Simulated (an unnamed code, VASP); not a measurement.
## In3Sb5O12 (I-43m): VASP beside the unnamed code

One calculation is typed for both programs; each brings its own data sets. How far apart do they land? The structure shown is the start of the unnamed-code relaxation below; VASP solves that cell, so the two are compared at the walk's first step.

Main program and level: unnamed code; plane waves, with VASP 6.6.1 beside it; r2SCAN.

## Step 1: The starting structure

The structure is cubic, space group I-43m (No. 217). The conventional cell has a = 10.574 Å, b = 10.574 Å, c = 10.574 Å, α = 90.00°, β = 90.00°, γ = 90.00°. Nearest to In lie 8 O at 2.16 to 2.54 Å. Nearest to Sb lie 3 O at 2.00 Å. Nearest to Sb lie 4 O at 1.99 to 2.14 Å. Nearest to O lie 2 Sb at 2.00 to 2.14 Å and 2 In at 2.54 Å. O has 1 Sb at 1.99 Å and 2 In at 2.16 Å nearest. Farther neighbours and most contacts between anions are not listed.

## Step 2: unnamed code: relaxation, r2SCAN

The unnamed code runs on its PAW soft_1 files.

The two programs are compared at the cell with which this relaxation starts, whose forces are those of its first step.

File input.yaml:

```yaml
crystal:
  lattice:
    - [-5.2868918, 5.2868918, 5.2868918]
    - [5.2868918, -5.2868918, 5.2868918]
    - [5.2868918, 5.2868918, -5.2868918]
  atoms:
    - { symbol: In, position: [0.5, 0.75, 0.25] }
    - { symbol: In, position: [0.75, 0.25, 0.5] }
    - { symbol: In, position: [0.25, 0.5, 0.75] }
    - { symbol: In, position: [0.5, 0.25, 0.75] }
    - { symbol: In, position: [0.25, 0.75, 0.5] }
    - { symbol: In, position: [0.75, 0.5, 0.25] }
    - { symbol: Sb, position: [0.51802918, 0.51802918, 0.51802918] }
    - { symbol: Sb, position: [0.0, 0.0, 0.48197082] }
    - { symbol: Sb, position: [0.0, 0.48197082, 0.0] }
    - { symbol: Sb, position: [0.48197082, 0.0, 0.0] }
    - { symbol: Sb, position: [0.71747096, 0.71747096, 0.0] }
    - { symbol: Sb, position: [0.71747096, 0.0, 0.71747096] }
    - { symbol: Sb, position: [0.0, 0.71747096, 0.71747096] }
    - { symbol: Sb, position: [0.28252904, 0.28252904, 0.0] }
    - { symbol: Sb, position: [0.28252904, 0.0, 0.28252904] }
    - { symbol: Sb, position: [0.0, 0.28252904, 0.28252904] }
    - { symbol: O, position: [0.0, 0.79889488, 0.52355757] }
    - { symbol: O, position: [0.79889488, 0.52355757, 0.0] }
    - { symbol: O, position: [0.52355757, 0.0, 0.79889488] }
    - { symbol: O, position: [0.0, 0.52355757, 0.79889488] }
    - { symbol: O, position: [0.52355757, 0.79889488, 0.0] }
    - { symbol: O, position: [0.79889488, 0.0, 0.52355757] }
    - { symbol: O, position: [0.20110512, 0.20110512, 0.72466269] }
    - { symbol: O, position: [0.20110512, 0.72466269, 0.20110512] }
    - { symbol: O, position: [0.72466269, 0.20110512, 0.20110512] }
    - { symbol: O, position: [0.47644243, 0.47644243, 0.27533731] }
    - { symbol: O, position: [0.47644243, 0.27533731, 0.47644243] }
    - { symbol: O, position: [0.27533731, 0.47644243, 0.47644243] }
    - { symbol: O, position: [0.29905614, 0.0, 0.50488354] }
    - { symbol: O, position: [0.0, 0.50488354, 0.29905614] }
    - { symbol: O, position: [0.50488354, 0.29905614, 0.0] }
    - { symbol: O, position: [0.29905614, 0.50488354, 0.0] }
    - { symbol: O, position: [0.49511646, 0.7941726, 0.49511646] }
    - { symbol: O, position: [0.49511646, 0.49511646, 0.7941726] }
    - { symbol: O, position: [0.7941726, 0.49511646, 0.49511646] }
    - { symbol: O, position: [0.2058274, 0.70094386, 0.70094386] }
    - { symbol: O, position: [0.70094386, 0.2058274, 0.70094386] }
    - { symbol: O, position: [0.70094386, 0.70094386, 0.2058274] }
    - { symbol: O, position: [0.0, 0.29905614, 0.50488354] }
    - { symbol: O, position: [0.50488354, 0.0, 0.29905614] }
basis:
  ecutwfc: 500
  xc_grid: 2
hamiltonian:
  xc: r2scan
  pseudopotentials: { kind: paw, paw: { folder: soft_1 } }
kpoints:
  mp_grid: { grid: [4, 4, 4] }
scf:
  occupations: { method: fermi_dirac, width: 0.01 }
  max_iter: 150
output:
  forces: true
  stress: true
relax:
  f_tol: 0.01
  max_steps: 60
  cell: {}
checkpoint:
  write: "../r2scan.run"
  compress: false
  write_wavefunctions: false
  write_every: 100000
```

The run is started by

```console
$ dft run input.yaml --threads 4 --pin off --max-ram 6594MiB --backend cpu --events-out ev --progress --plain --runs-dir out
```

Numbers of over 12 decimals in the logs are rounded to 6 here.

Output:

```text
Engine: dft, aarch64-unknown-linux-gnu
Pseudopotentials: kind: paw
Pseudopotential: In, paw, valence charge 13, recommended cutoff 500 eV (meta_gga), soft_1/In.paw
Pseudopotential: Sb, paw, valence charge 15, recommended cutoff 500 eV (meta_gga), soft_1/Sb.paw
Pseudopotential: O, paw, valence charge 6, recommended cutoff 500 eV (meta_gga), soft_1/O.paw
Functional definition: r2SCAN
  parameter k0 = 0.174
  parameter k1 = 0.065
  parameter a1 = 4.9479
  exchange = r2scan_x(k0 = k0, k1 = k1, a1 = a1)
  correlation = r2scan_c
Crystal: 40 atoms, lattice volume = 591.100 Å³
Basis set: ecut = 500 eV, 14915 PW (Γ), exchange–correlation on 144×144×144 points (8 copies of the dense FFT grid, shifted against one another)
Bands: 226, of which v1, the nominal top of the filled ones, is band 186 counted from 1 (185 counted from 0)
Symmetry: 24 space group operations
Space group: I-43m (ITA 217), of the structure as read, at distance tolerance 8.4e-5 Å
k-points: 8 of 64 (time reversal used)
Non-local potential: In, projectors of the file, l = 0: 2, l = 1: 2, l = 2: 2, l = 3: 1
Non-local potential: Sb, projectors of the file, l = 0: 2, l = 1: 2, l = 2: 2, l = 3: 1
Non-local potential: O, projectors of the file, l = 0: 2, l = 1: 2, l = 2: 1
PAW form: soft (Blöchl's): semilocal exchange-correlation on the pseudo side does not see the compensation charge
PAW frozen core: In, regenerated for the run's functional (the file was generated under x = pbe(κ = 0.804, μ = 0.219515), c = pbe(β = 0.066725))
PAW frozen core: Sb, regenerated for the run's functional (the file was generated under x = pbe(κ = 0.804, μ = 0.219515), c = pbe(β = 0.066725))
PAW frozen core: O, regenerated for the run's functional (the file was generated under x = pbe(κ = 0.804, μ = 0.219515), c = pbe(β = 0.066725))
PAW one-centre angular grid: In, 590 points (default); XC on 160 Gauss nodes
PAW one-centre angular grid: Sb, 590 points (default); XC on 160 Gauss nodes
PAW one-centre angular grid: O, 302 points (default); XC on 160 Gauss nodes
Initial density: superposition of atomic densities (chi_scale 0.1, normalization cell, long waves kept (reshape's long-wave potential 0.49 eV rms))
Initial wavefunctions: pseudopotential atomic-orbital guess
Functional: x = r2scan, c = r2scan; τ floored in thin density (d = 2e-4 eV/Å³)
SCF iter   1: F=—  HF=-112310.531028 eV  |F-HF|=—  |Δ(HF+E_count)|=         —  Δρ=6.44e-2  dr2=2.00e1  dr2_τ=2.16e0  ethr=3.10e-3  ⟨swp⟩=5.1  Hψ=6806  notcnv=0  defer=136
preconditioner: auto → Resta (q_TF=auto, 2.526 Å⁻¹)  ε∞=3.8  [insulator: Δε(μ)=2.943 eV  Ē_g=15.017 eV  σ=0.010 eV  W_gap=1.00  n_scr=176 (ndim 8)  ℏωp=25.2 eV  f_vac=0.023  D(μ)=0.00/eV (n_scr^D=0)  ε∞_Penn≈3.8]
SCF iter   2: F=—  HF=-112309.128841 eV  |F-HF|=—  |Δ(HF+E_count)|=    1.40e0  Δρ=3.37e-2  dr2=4.82e0  dr2_τ=2.54e-1  ethr=3.10e-3  ⟨swp⟩=2.2  Hψ=3230  notcnv=0  defer=262
SCF iter   3: F=—  HF=-112309.497326 eV  |F-HF|=—  |Δ(HF+E_count)|=   3.68e-1  Δρ=1.05e-2  dr2=6.90e-1  dr2_τ=6.27e-2  ethr=1.30e-3  ⟨swp⟩=3.0  Hψ=3080  notcnv=0  defer=174
automatic band count: iteration 3 solves 215 bands in place of 226: the levels show a gap, and the empty bands left out lie too high to hold charge; the band table lists the bands solved (type scf.n_extra_bands for more)
SCF iter   4: F=—  HF=-112309.474409 eV  |F-HF|=—  |Δ(HF+E_count)|=   2.29e-2  Δρ=3.68e-3  dr2=5.46e-2  dr2_τ=4.59e-3  ethr=1.86e-4  ⟨swp⟩=3.0  Hψ=2865  notcnv=0  defer=174
SCF iter   5: F=—  HF=-112309.486619 eV  |F-HF|=—  |Δ(HF+E_count)|=   1.22e-2  Δρ=7.28e-4  dr2=4.05e-3  dr2_τ=1.41e-4  ethr=1.47e-5  ⟨swp⟩=2.0  Hψ=2534  notcnv=0  defer=174
SCF iter   6: F=—  HF=-112309.487589 eV  |F-HF|=—  |Δ(HF+E_count)|=   9.70e-4  Δρ=3.01e-4  dr2=7.19e-4  dr2_τ=2.53e-5  ethr=1.09e-6  ⟨swp⟩=2.0  Hψ=2541  notcnv=0  defer=174
SCF iter   7: F=—  HF=-112309.487770 eV  |F-HF|=—  |Δ(HF+E_count)|=   1.81e-4  Δρ=2.74e-4  dr2=3.67e-4  dr2_τ=3.73e-5  ethr=1.93e-7  ⟨swp⟩=2.0  Hψ=2658  notcnv=0  defer=174
SCF iter   8: F=—  HF=-112309.487704 eV  |F-HF|=—  |Δ(HF+E_count)|=   6.58e-5  Δρ=5.86e-5  dr2=2.00e-5  dr2_τ=1.54e-6  ethr=9.85e-8  ⟨swp⟩=2.0  Hψ=2604  notcnv=0  defer=174
SCF iter   9: F=—  HF=-112309.487392 eV  |F-HF|=—  |Δ(HF+E_count)|=   3.12e-4  Δρ=1.19e-5  dr2=1.23e-6  dr2_τ=3.90e-8  ethr=5.37e-9  ⟨swp⟩=2.0  Hψ=2202  notcnv=0  defer=174
SCF iter  10: F=—  HF=-112309.487392 eV  |F-HF|=—  |Δ(HF+E_count)|=   6.53e-7  Δρ=3.83e-6  dr2=1.25e-7  dr2_τ=3.70e-9  ethr=3.32e-10  ⟨swp⟩=2.0  Hψ=2842  notcnv=0  defer=174
SCF iter  11: F=-112309.487393 eV  HF=-112309.487393 eV  |F-HF|=4.74e-9  |Δ(HF+E_count)|=   3.67e-8  Δρ=1.54e-6  dr2=1.82e-8  dr2_τ=5.56e-10  ethr=2.69e-11  ⟨swp⟩=4.0  Hψ=5477  notcnv=0
SCF 1 converged in 11 iterations: F = -112309.487393 eV  dr2 = 1.82e-8
[...]
eigensolver tolerance schedule: the retry pair's looser diagonalisation over-reported the residual by 1335.60 of it (diagonalisation noise at 0.10 of the residual, at the tolerance the schedule requests for it); recorded, not acted on — ethr = c·dr2/N_el stays at c = 1.0e-1
[...]
basis re-selected at this cell: Δ(F+E_penalty+E_count) = -5.637e-4 eV, ΔP = -0.000 GPa vs the last step (what re-selecting the basis moved, of the pressure what is left beyond the Pulay correction that the steps carried, after the strain that the cell walked since its last selection, with what the two solves' SCF thresholds leave and, on support functions, any second-order correction that the steps lacked; it is no m [...]
SCF converged after 5 iterations
Free energy (F): -112309.495272 eV
Harris-Foulkes:  -112309.495272 eV  (|F-HF|=1.31e-10)
Internal energy: -112309.495272 eV  (E = F + TS)
E sigma→0 (E₀):  -112309.495272 eV
Fermi energy:    10.104440 eV
--- Per-component energies (eV) ---
  E_band       = -2006.938729
  E_kinetic    = 7028.612320
  E_local      = -33026.202500  (includes V_loc(G=0)·N_el)
  E_nonlocal   = 7126.646020
  E_hartree    = 13545.958037
  E_xc         = -3395.697485
  E_vxc        = -3963.927519  (∫ρ·V_xc dr)
  E_paw        = -75058.161313  (= ΣΔE_a)
  E_vpaw       = -6512.041166  (= ΣTr[D̂ρ^β])
  E_aug_tail   = 0.006037  (compensation charges beyond the density's cutoff)
  E_vtau       = 248.052225  (kinetic-family band-sum trace: ∫τ·v_τ [+ j·A + Jᵃ·Aᵃ] dr)
  E_ewald      = -28540.743668
  E_core_change = 10.087280  (= ΣΔE_core)
  E_smearing   = -0.000000  (= −TS)
  E_closure    = 0.000000  (closes the sum)
  Σ components = -112309.495272   (vs F -112309.495272, Δ=0.00e0)
--- Forces (eV/Å), atoms counted from 1 ---
  atom   1  In    -0.00000000    -0.00000000    -0.00000000
  atom   2  In     0.00000000    -0.00000000    -0.00000000
  atom   3  In    -0.00000000    -0.00000000     0.00000000
  atom   4  In    -0.00000000     0.00000000    -0.00000000
  atom   5  In     0.00000000    -0.00000000     0.00000000
  atom   6  In    -0.00000000     0.00000000     0.00000000
  atom   7  Sb    -0.00105406    -0.00105406    -0.00105406
  atom   8  Sb     0.00105406     0.00105406    -0.00105406
  atom   9  Sb     0.00105406    -0.00105406     0.00105406
  atom  10  Sb    -0.00105406     0.00105406     0.00105406
  atom  11  Sb     0.00000000     0.00000000    -0.00272177
  atom  12  Sb    -0.00000000    -0.00272177    -0.00000000
  atom  13  Sb    -0.00272177     0.00000000    -0.00000000
  atom  14  Sb    -0.00000000     0.00000000     0.00272177
  atom  15  Sb     0.00000000     0.00272177     0.00000000
  atom  16  Sb     0.00272177    -0.00000000    -0.00000000
  atom  17  O      0.00241871    -0.00518002     0.00518002
  atom  18  O     -0.00518002     0.00518002     0.00241871
  atom  19  O      0.00518002     0.00241871    -0.00518002
  atom  20  O      0.00241871     0.00518002    -0.00518002
  atom  21  O      0.00518002    -0.00518002     0.00241871
  atom  22  O     -0.00518002     0.00241871     0.00518002
  atom  23  O     -0.00518002    -0.00518002    -0.00241871
  atom  24  O     -0.00518002    -0.00241871    -0.00518002
[...]
atom  33  O      0.00898546     0.00346653     0.00898546
  atom  34  O      0.00898546     0.00898546     0.00346653
  atom  35  O      0.00346653     0.00898546     0.00898546
  atom  36  O      0.00346653    -0.00898546    -0.00898546
  atom  37  O     -0.00898546     0.00346653    -0.00898546
  atom  38  O     -0.00898546    -0.00898546     0.00346653
  atom  39  O     -0.00346653    -0.00898546     0.00898546
  atom  40  O      0.00898546    -0.00346653    -0.00898546
  max |Σ_I F_I| component: 2.56e-17 eV/Å
--- Stress (GPa, compression-positive) ---
       -0.006127      -0.000000       0.000000
       -0.000000      -0.006127       0.000000
        0.000000       0.000000      -0.006127
  P = ⅓ Tr σ = -0.0061 GPa (-0.061 kbar)
--- Relaxed structure (3 steps of the walk, 3 accepted, 1 SCFs on fresh bases) ---
  F+E_penalty+E_count = -112309.49527183 eV   max|allowed force component| = 8.985e-3 eV/Å   (the final SCF, on the basis selected at the relaxed cell)
  cell:  # Å, volume = 592.5648 Å³
    - [-5.291254, 5.291254, 5.291254]
    - [5.291254, -5.291254, 5.291254]
    - [5.291254, 5.291254, -5.291254]
  atoms:
    - { symbol: In, position: [0.5, 0.75, 0.250000] }
    - { symbol: In, position: [0.75, 0.250000, 0.500000] }
    - { symbol: In, position: [0.25, 0.500000, 0.75] }
    - { symbol: In, position: [0.500000, 0.25, 0.75] }
    - { symbol: In, position: [0.250000, 0.75, 0.500000] }
    - { symbol: In, position: [0.75, 0.5, 0.250000] }
    - { symbol: Sb, position: [0.517523, 0.517523, 0.517523] }
    - { symbol: Sb, position: [0.0, 0.0, 0.482477] }
    - { symbol: Sb, position: [0.0, 0.482477, 0.0] }
    - { symbol: Sb, position: [0.482477, 0.0, 0.0] }
    - { symbol: Sb, position: [0.716367, 0.716367, 0] }
    - { symbol: Sb, position: [0.716367, 0, 0.716367] }
    - { symbol: Sb, position: [0, 0.716367, 0.716367] }
    - { symbol: Sb, position: [0.283633, 0.283633, 0] }
    - { symbol: Sb, position: [0.283633, 0, 0.283633] }
    - { symbol: Sb, position: [0, 0.283633, 0.283633] }
    - { symbol: O, position: [0.0, 0.798670, 0.522716] }
    - { symbol: O, position: [0.798670, 0.522716, 0.0] }
    - { symbol: O, position: [0.522716, 0.0, 0.798670] }
    - { symbol: O, position: [0.0, 0.522716, 0.798670] }
    - { symbol: O, position: [0.522716, 0.798670, 0.0] }
    - { symbol: O, position: [0.798670, 0.0, 0.522716] }
    - { symbol: O, position: [0.201330, 0.201330, 0.724046] }
    - { symbol: O, position: [0.201330, 0.724046, 0.201330] }
    - { symbol: O, position: [0.724046, 0.201330, 0.201330] }
    - { symbol: O, position: [0.477284, 0.477284, 0.275954] }
    - { symbol: O, position: [0.477284, 0.275954, 0.477284] }
    - { symbol: O, position: [0.275954, 0.477284, 0.477284] }
    - { symbol: O, position: [0.300165, 0.0, 0.505492] }
    - { symbol: O, position: [0.0, 0.505492, 0.300165] }
    - { symbol: O, position: [0.505492, 0.300165, 0.0] }
    - { symbol: O, position: [0.300165, 0.505492, 0.0] }
    - { symbol: O, position: [0.494508, 0.794672, 0.494508] }
    - { symbol: O, position: [0.494508, 0.494508, 0.794672] }
    - { symbol: O, position: [0.794672, 0.494508, 0.494508] }
    - { symbol: O, position: [0.205328, 0.699835, 0.699835] }
    - { symbol: O, position: [0.699835, 0.205328, 0.699835] }
    - { symbol: O, position: [0.699835, 0.699835, 0.205328] }
    - { symbol: O, position: [0.0, 0.300165, 0.505492] }
    - { symbol: O, position: [0.505492, 0.0, 0.300165] }
```

It took 4.5 min on 4 threads of Arm Neoverse V1, shared host; peak memory 3.5 GiB.

Reading the cycles: dr2 is the Hartree energy of the density residual (eV), the measure of convergence; HF is the Harris–Foulkes estimate of the energy, which meets the free energy F at convergence.

(Part 1 of 2 ends here.)

[Lines on the potential files, build, host, timing and source positions are cut from VASP's logs without a mark.]

[Logs are printed without paths, hosts, clocks, repeated set-up lines and the standing remarks that a program may print on its own settings, such as how far it seeks lower states.]

[Hosts, paths, dates, database ids (printed as entryN), source tags and the programs' standing remarks are cut or masked in the printed files.]

[VASP runs that did not converge can be left out without a line of their own.]
